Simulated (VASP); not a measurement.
# GaPt3 (Pm-3m) in VASP: a series of runs

Aim: see how the results for GaPt3 move with the level of theory and the settings. Levels: RPBE, revPBE+D2. Tasks: single point.

All numbers are computed with VASP 6.6.1; they aren't measurements. Logs are shortened: lines on timing, memory, paths and dates and some standing lists are left out, and cuts for length are marked.

### Step 1. Starting point

The structure is cubic, space group Pm-3m (No. 221). Conventional cell: a = 3.910 Å, b = 3.910 Å, c = 3.910 Å, α = 90.00°, β = 90.00°, γ = 90.00°. Pt (site symmetry 4/mmm) is surrounded by 8 Pt at 2.76 Å and 4 Ga at 2.76 Å. Around Ga (site symmetry m-3m) lie 12 Pt at 2.76 Å.

The cell comes from a database or a generator and needn't be the stable form of this composition.

### Step 2. Single point, RPBE

INCAR reads:

```
SYSTEM = GaPt3
  ALGO = Normal
  EDIFF = 1E-7
  ENCUT = 550
  GGA = RP
  ISIF = 2
  ISMEAR = 0
  LASPH = .TRUE.
  LCHARG = .FALSE.
  LREAL = .FALSE.
  LWAVE = .FALSE.
  NELM = 80
  PREC = Accurate
  SIGMA = 0.02
```

KPOINTS reads:

```
k-points
0
G
  7 7 7
  0 0 0
```

POSCAR reads:

```
GaPt3
1.0
    3.9098775800      0.0000000000      0.0000000000
    0.0000000000      3.9098775800      0.0000000000
    0.0000000000      0.0000000000      3.9098775800
Pt Ga
3 1
Direct
    0.5000000000      0.0000000000      0.5000000000
    0.5000000000      0.5000000000      0.0000000000
    0.0000000000      0.5000000000      0.5000000000
    0.0000000000      0.0000000000      0.0000000000
```

Potentials or basis: VASP PAW PBE potentials, release 64 (Pt_GW, Ga_d_GW).

Run with:

```sh
$ cat potpaw_PBE.64/Pt_GW/POTCAR potpaw_PBE.64/Ga_d_GW/POTCAR > POTCAR
$ mpirun -np 1 vasp_std > vasp.out
```

OUTCAR:

```text
SYSTEM = GaPt3
   EDIFF = 1E-7
   ENCUT = 550
   GGA = RP
   ISIF = 2
   ISMEAR = 0
   LASPH = .TRUE.
   LREAL = .FALSE.
   NELM = 80
   PREC = Accurate

 ion  position               nearest neighbor table
   1  0.500  0.000  0.500-   2 2.76   3 2.76   4 2.76   2 2.76   4 2.76   2 2.76   3 2.76   2 2.76
                             3 2.76   4 2.76   4 2.76   3 2.76
   2  0.500  0.500  0.000-   1 2.76   3 2.76   4 2.76   1 2.76   3 2.76   1 2.76   4 2.76   1 2.76
                             3 2.76   4 2.76   3 2.76   4 2.76
   3  0.000  0.500  0.500-   1 2.76   2 2.76   4 2.76   2 2.76   4 2.76   1 2.76   4 2.76   4 2.76
                             1 2.76   2 2.76   2 2.76   1 2.76
   4  0.000  0.000  0.000-   1 2.76   2 2.76   3 2.76   1 2.76   3 2.76   2 2.76   3 2.76   3 2.76
                             1 2.76   2 2.76   1 2.76   2 2.76

  LATTYP: Found a simple cubic cell.
 ALAT       =     3.9098775800

  Lattice vectors:

 A1 = (   3.9098775800,   0.0000000000,   0.0000000000)
 A2 = (   0.0000000000,   3.9098775800,   0.0000000000)
 A3 = (   0.0000000000,   0.0000000000,   3.9098775800)

Analysis of symmetry for initial positions (statically):
=====================================================================
 Subroutine PRICEL returns:
 Original cell was already a primitive cell.

 Routine SETGRP: Setting up the symmetry group for a
 simple cubic supercell.

 Subroutine GETGRP returns: Found 48 space group operations
 (whereof 48 operations were pure point group operations)
 out of a pool of 48 trial point group operations.

The static configuration has the point symmetry O_h .

Analysis of symmetry for dynamics (positions and initial velocities):
=====================================================================
 Subroutine PRICEL returns:
 Original cell was already a primitive cell.

 Routine SETGRP: Setting up the symmetry group for a
 simple cubic supercell.

 Subroutine GETGRP returns: Found 48 space group operations
 (whereof 48 operations were pure point group operations)
 out of a pool of 48 trial point group operations.

The dynamic configuration has the point symmetry O_h .

 Subroutine INISYM returns: Found 48 space group operations
 (whereof 48 operations are pure point group operations),
 and found     1 'primitive' translations

----------------------------------------------------------------------------------------

                                     Primitive cell

  volume of cell :      59.7709

  direct lattice vectors                    reciprocal lattice vectors
     3.909877580  0.000000000  0.000000000     0.255762483  0.000000000  0.000000000
     0.000000000  3.909877580  0.000000000     0.000000000  0.255762483  0.000000000
     0.000000000  0.000000000  3.909877580     0.000000000  0.000000000  0.255762483

  length of vectors
     3.909877580  3.909877580  3.909877580     0.255762483  0.255762483  0.255762483

  position of ions in fractional coordinates (direct lattice)
     0.500000000  0.000000000  0.500000000
     0.500000000  0.500000000  0.000000000
     0.000000000  0.500000000  0.500000000
     0.000000000  0.000000000  0.000000000

  ion indices of the primitive-cell ions
   primitive index   ion index
                 1           1
                 2           2
                 3           3
                 4           4

----------------------------------------------------------------------------------------

 KPOINTS: k-points

Automatic generation of k-mesh.
 Grid dimensions read from file:
 generate k-points for:    7    7    7

 Generating k-lattice:

  Cartesian coordinates                     Fractional coordinates (reciprocal lattice)
     0.036537498  0.000000000  0.000000000     0.142857143  0.000000000  0.000000000
     0.000000000  0.036537498  0.000000000     0.000000000  0.142857143  0.000000000
     0.000000000  0.000000000  0.036537498     0.000000000  0.000000000  0.142857143

  Length of vectors
     0.036537498  0.036537498  0.036537498

  Shift w.r.t. Gamma in fractional coordinates (k-lattice)
     0.000000000  0.000000000  0.000000000

 Subroutine IBZKPT returns following result:
 ===========================================

 Found     20 irreducible k-points:

 Following reciprocal coordinates:
            Coordinates               Weight
  0.000000  0.000000  0.000000      1.000000
  0.142857  0.000000  0.000000      6.000000
  0.285714  0.000000  0.000000      6.000000
  0.428571  0.000000  0.000000      6.000000
  0.142857  0.142857  0.000000     12.000000
  0.285714  0.142857  0.000000     24.000000
[... 12 lines left out ...]
  0.428571  0.428571  0.285714     24.000000
  0.428571  0.428571  0.428571      8.000000
   k-points           NKPTS =     20   k-points in BZ     NKDIM =     20   number of bands    NBANDS=     25
   number of dos      NEDOS =    301   number of ions     NIONS =      4
   total plane-waves  NPLWV =  27000
   dimension x,y,z NGX =    30 NGY =   30 NGZ =   30
   dimension x,y,z NGXF=    60 NGYF=   60 NGZF=   60
   ions per type =               3   1
   NGX,Y,Z   is equivalent  to a cutoff of  12.76, 12.76, 12.76 a.u.
   NGXF,Y,Z  is equivalent  to a cutoff of  25.51, 25.51, 25.51 a.u.
 SYSTEM =  GaPt3
   PREC   = accura    normal or accurate (medium, high low for compatibility)
   ISTART =      0    job   : 0-new  1-cont  2-samecut
   ICHARG =      2    charge: 1-file 2-atom 10-const
   ISPIN  =      1    spin polarized calculation?
   LNONCOLLINEAR =      F non collinear calculations
   LSORBIT =      F    spin-orbit coupling
   LASPH  =      T    aspherical Exc in radial PAW
   ENCUT  =  550.0 eV  40.42 Ry    6.36 a.u.   7.48  7.48  7.48*2*pi/ulx,y,z
   NELM   =     80;   NELMIN=  2; NELMDL= -5     # of ELM steps
   EDIFF  = 0.1E-06   stopping-criterion for ELM
   LREAL  =      F    real-space projection
   EDIFFG = 0.1E-05   stopping-criterion for IOM
   NSW    =      0    number of steps for IOM
   IBRION =     -1    ionic relax: 0-MD 1-quasi-New 2-CG
   NFREE  =      0    steps in history (QN), initial steepest desc. (CG)
   ISIF   =      2    stress and relaxation
   ISYM   =      2    0-nonsym 1-usesym 2-fastsym
   POTIM  = 0.5000    time-step for ionic-motion
   TEBEG  =    0.0;   TEEND  =   0.0 temperature during run
   PSTRESS=    0.0 pullay stress
   NELECT =      43.0000    total number of electrons
   NUPDOWN=      -1.0000    fix difference up-down
   EMIN   =  10.00;   EMAX   =-10.00  energy-range for DOS
   EFERMI =   0.00;   METHOD = LEGACY
   ISMEAR =     0;   SIGMA  =   0.02  broadening in eV -4-tet -1-fermi 0-gaus
   EFERMI_NEDOS =   21; number of points for ismear=-14 and -15
   IALGO  =     38    algorithm
   IMIX   =      4    mixing-type and parameters
     AMIX     =   0.40;   BMIX     =  1.00
     AMIX_MAG =   1.60;   BMIX_MAG =  1.00
  volume/ion in A,a.u.               =      14.94       100.84
  Fermi-wavevector in a.u.,A,eV,Ry     =   1.466902  2.772043 29.277044  2.151802
  Thomas-Fermi vector in A             =   2.582584
   LORBIT       =      0    0 simple, 1 ext, 2 COOP (PROOUT), +10 PAW based schemes
   GGA     = RP    functional components
   LHFCALC =     F    Hartree Fock is set to
   AEXX    =    0.0000 exact exchange contribution
   IVDW    =     0    specifies the selected vdW correction
   LEPSILON=     F    determine dielectric tensor
   LRPA    =     F    only Hartree local field effects (RPA)
 non-spin polarized calculation
 Gauss-broadening in eV      SIGMA  =   0.02
  energy-cutoff  :      550.00
  volume of cell :       59.77
 maximum number of plane-waves:      1775
 NGX is ok and might be reduce to    30
   NGX = 15   NGY = 15   NGZ = 15

 number of electron      42.9999998 magnetization

 Free energy of the ion-electron system (eV)
  ---------------------------------------------------
  ext. energy  EPLUGINS =         0.00000000
  ---------------------------------------------------
  free energy    TOTEN  =       -20.56050113 eV

  energy without entropy =      -20.55909267  energy(sigma->0) =      -20.55979690

 E-fermi :  10.2893     XC(G=0): -13.4519

 val. band max:       10.2812426712   @ k =   0.2857   0.2857   0.2857
 cond. band min:      10.3115636521   @ k =   0.4286   0.2857   0.2857
 fundamental gap:      0.0303209809
 Fermi energy:        10.2893314908

 k-point     1 :       0.0000    0.0000    0.0000
  band No.  band energies     occupation
      1      -4.5278      2.00000
      2      -4.5278      2.00000
      3      -4.5078      2.00000
      4      -4.5078      2.00000
      5      -4.5078      2.00000
      6      -0.6493      2.00000
[... 17 lines left out ...]
     24      10.9064      0.00000
     25      14.5606      0.00000

 k-point     2 :       0.1429    0.0000    0.0000
  band No.  band energies     occupation
      1      -4.5228      2.00000
      2      -4.5173      2.00000
      3      -4.5070      2.00000
      4      -4.5033      2.00000
      5      -4.5033      2.00000
      6      -0.4013      2.00000
[... 17 lines left out ...]
     24      11.8508      0.00000
     25      14.8026      0.00000

 k-point     3 :       0.2857    0.0000    0.0000
  band No.  band energies     occupation
      1      -4.5113      2.00000
      2      -4.5040      2.00000
      3      -4.4940      2.00000
      4      -4.4920      2.00000
      5      -4.4920      2.00000
      6       0.3177      2.00000
[... 440 lines left out ...]
 k-point    19 :       0.4286    0.4286    0.2857
  band No.  band energies     occupation
      1      -4.5214      2.00000
      2      -4.5103      2.00000
      3      -4.5097      2.00000
      4      -4.4633      2.00000
      5      -4.4489      2.00000
      6       2.1753      2.00000
[... 17 lines left out ...]
     24      11.5367      0.00000
     25      13.4570      0.00000

 k-point    20 :       0.4286    0.4286    0.4286
  band No.  band energies     occupation
      1      -4.5245      2.00000
      2      -4.5245      2.00000
      3      -4.5240      2.00000
      4      -4.4526      2.00000
      5      -4.4526      2.00000
      6       1.9446      2.00000
[... 17 lines left out ...]
     24      10.6692      0.00000
     25      12.8796      0.00000

------------------------ aborting loop because EDIFF is reached ----------------------------------------

  FORCE on cell =-STRESS in cart. coord.  units (eV):
  Direction    XX          YY          ZZ          XY          YZ          ZX
  --------------------------------------------------------------------------------------
  -------------------------------------------------------------------------------------
  Total        3.3014828      3.3014828      3.3014828      0.0000000      0.0000000      0.0000000
  in kB       88.4973241     88.4973241     88.4973241      0.0000000      0.0000000      0.0000000
  external PRESSURE =      88.4973241 kB  Pullay stress =       0.0000000 kB

 VOLUME and BASIS-vectors are now :
 -----------------------------------------------------------------------------
  energy-cutoff  :      550.00
  volume of cell :       59.77
      direct lattice vectors                 reciprocal lattice vectors
     3.909877580  0.000000000  0.000000000     0.255762483  0.000000000  0.000000000
     0.000000000  3.909877580  0.000000000     0.000000000  0.255762483  0.000000000
     0.000000000  0.000000000  3.909877580     0.000000000  0.000000000  0.255762483

 POSITION                                       TOTAL-FORCE (eV/Angst)
 -----------------------------------------------------------------------------------
      1.95494      0.00000      1.95494         0.000000      0.000000      0.000000
      1.95494      1.95494      0.00000         0.000000      0.000000      0.000000
      0.00000      1.95494      1.95494         0.000000      0.000000      0.000000
      0.00000      0.00000      0.00000         0.000000      0.000000      0.000000
 -----------------------------------------------------------------------------------
    total drift:                                0.000000      0.000000     -0.000000

  FREE ENERGIE OF THE ION-ELECTRON SYSTEM (eV)
  ---------------------------------------------------
  free  energy   TOTEN  =       -20.5605011312 eV

  energy  without entropy=      -20.5590926729  energy(sigma->0) =      -20.55979690
```

Wall time 51 s (1 thread of AMD EPYC 7R43 (Zen 3), shared host); peak memory 0.16 GiB.

Results:

```
Free energy            : -20.5605 eV
Pressure               : 8.8 GPa
Band gap on the k mesh : none (metal or under the smearing width)
```

Levels at points of the mesh, in eV from the Fermi level:
| k point | band 17 | band 18 | band 19 | band 20 | band 21 | band 22 | band 23 | band 24 | band 25 |
| --- | --- | --- | --- | --- | --- | --- | --- | --- | --- |
| (0.00, 0.00, 0.00) | -0.87 | 0.10 | 0.10 | 0.10 | 0.13 | 0.62 | 0.62 | 0.62 | 4.27 |

Caveat: the PAW data sets were made with another functional, which shifts forces and pressure a little.

### Step 3. Single point, RPBE

run.py reads:

```python
from ase.calculators.vasp import Vasp
from ase.dft.bandgap import bandgap
from ase.spacegroup import crystal

atoms = crystal(
    ['Pt', 'Ga'],
    basis=[[0.5, 0.0, 0.5], [0.0, 0.0, 0.0]],
    spacegroup=221,
    setting=1,
    cellpar=[3.90987758, 3.90987758, 3.90987758, 90.0, 90.0, 90.0],
    primitive_cell=True,
)
calc = Vasp(
    directory='calc',
    xc='rpbe',
    pp='PBE',
    setups={'base': 'minimal', 'Pt': '_GW', 'Ga': '_d_GW'},
    prec='Accurate',
    encut=550,
    ediff=1e-06,
    ismear=0,
    sigma=0.02,
    lreal=False,
    lasph=True,
    nelm=80,
    algo='Fast',
    isif=2,
    lwave=False,
    lcharg=True,
    lelf=True,
    lvhar=True,
    kpts=[7, 7, 7],
    gamma=True,
)
atoms.calc = calc

print('energy (eV):', atoms.get_potential_energy())
print('free energy (eV):', atoms.get_potential_energy(force_consistent=True))
print('forces (eV/A):')
print(atoms.get_forces())
print('stress (eV/A^3, Voigt):', atoms.get_stress())
print('Fermi level (eV):', calc.get_fermi_level())
gap, top, bottom = bandgap(calc)
print('band gap (eV):', gap, 'from (spin, k, band)', top, 'to', bottom)
```

Potentials or basis: VASP PAW PBE potentials, release 64 (Pt_GW, Ga_d_GW).

Run with:

```sh
$ python run.py
```

Run time: 2.2 min. Hardware: 1 thread of AMD EPYC 7R43 (Zen 3), shared host; peak memory 0.15 GiB.

Results (log left out):

```yaml
Free_energy: -20.5605 eV
Pressure: 8.8 GPa
Band_gap_on_the_k_mesh: none (metal or under the smearing width)
```

Levels at points of the mesh, in eV from the Fermi level:
| k point | band 18 | band 19 | band 20 | band 21 | band 22 | band 23 | band 24 | band 25 |
| --- | --- | --- | --- | --- | --- | --- | --- | --- |
| (0.00, 0.00, 0.00) | 0.10 | 0.10 | 0.10 | 0.13 | 0.62 | 0.62 | 0.62 | 4.26 |

Caveat: the PAW data sets were made with another functional, which shifts forces and pressure a little.

### Step 4. Single point, revPBE+D2 (volume scaled by 1.25)

INCAR reads:

```
SYSTEM = GaPt3
PREC = Accurate
ENCUT = 600
EDIFF = 1E-7
ISMEAR = 0
SIGMA = 0.05
LREAL = .False.
LASPH = .True.
NELM = 60
ALGO = Normal
ISIF = 2
LWAVE = .False.
LCHARG = .False.
GGA = RE
IVDW = 1
```

GaPt3.cif reads:

```cif
data_GaPt3
_cell_length_a 4.21178795
_cell_length_b 4.21178795
_cell_length_c 4.21178795
_cell_angle_alpha 90.00000000
_cell_angle_beta 90.00000000
_cell_angle_gamma 90.00000000
_space_group_name_H-M_alt 'Pm-3m'
_space_group_name_Hall '-P 4 2 3'
_space_group_IT_number 221
loop_
_space_group_symop_operation_xyz
'x,y,z'
'-x,-y,-z'
'-y,x,z'
'y,-x,-z'
'-x,-y,z'
'x,y,-z'
'y,-x,z'
'-y,x,-z'
'x,-y,-z'
'-x,y,z'
'-y,-x,-z'
'y,x,z'
'-x,y,-z'
'x,-y,z'
'y,x,-z'
'-y,-x,z'
'z,x,y'
'-z,-x,-y'
'z,-y,x'
'-z,y,-x'
'z,-x,-y'
'-z,x,y'
'z,y,-x'
'-z,-y,x'
'-z,x,-y'
'z,-x,y'
'-z,-y,-x'
'z,y,x'
'-z,-x,y'
'z,x,-y'
'-z,y,x'
'z,-y,-x'
'y,z,x'
'-y,-z,-x'
'x,z,-y'
'-x,-z,y'
'-y,z,-x'
'y,-z,x'
'-x,z,y'
'x,-z,-y'
'-y,-z,x'
'y,z,-x'
'-x,-z,-y'
'x,z,y'
'y,-z,-x'
'-y,z,x'
'x,-z,y'
'-x,z,-y'
loop_
_atom_site_label
_atom_site_type_symbol
_atom_site_symmetry_multiplicity
_atom_site_Wyckoff_symbol
_atom_site_fract_x
_atom_site_fract_y
_atom_site_fract_z
_atom_site_occupancy
Pt1 Pt 3 c 0.5000000000 0.0000000000 0.5000000000 1
Ga1 Ga 1 a 0.0000000000 0.0000000000 0.0000000000 1
```

KPOINTS reads:

```
regular mesh
0
Gamma
  2 2 2
  0 0 0
```

POSCAR reads:

```
Pt Ga
 1.0000000000000000
     4.2117879499999997    0.0000000000000000    0.0000000000000000
     0.0000000000000000    4.2117879499999997    0.0000000000000000
     0.0000000000000000    0.0000000000000000    4.2117879499999997
 Pt  Ga 
   3   1
Cartesian
  2.1058939749999999  0.0000000000000000  2.1058939749999999
  0.0000000000000000  2.1058939749999999  2.1058939749999999
  2.1058939749999999  2.1058939749999999  0.0000000000000000
  0.0000000000000000  0.0000000000000000  0.0000000000000000
```

Potentials or basis: VASP PAW PBE potentials, release 64 (Pt_sv_GW, Ga_d_GW).

Run with:

```sh
$ ase convert -i cif -o vasp GaPt3.cif POSCAR
$ cat potpaw_PBE.64/Pt_sv_GW/POTCAR potpaw_PBE.64/Ga_d_GW/POTCAR > POTCAR
$ mpirun -np 1 vasp_std > vasp.out
```

Run time: 49 s. Hardware: 1 thread of AMD EPYC 7R43 (Zen 3), shared host; peak memory 0.18 GiB.

These settings aren't checked as converged (typed here: k = 2 × 2 × 2): the numbers below hold their error.

What came out:

```
Free energy                : -26.5293 eV
Pressure                   : -38.1 GPa
Band gap on the k mesh     : none (metal or under the smearing width)
Dispersion energy per atom : -1.719 eV
```

Caveat: the k mesh is coarse (spacing up to 0.75 Å⁻¹), so the values aren't converged; atom-pairwise D2, TS and ULG terms overbind metals; the PAW data sets were made with another functional, which shifts forces and pressure a little; pairwise dispersion overbinds metals, which lowers pressure and volume.
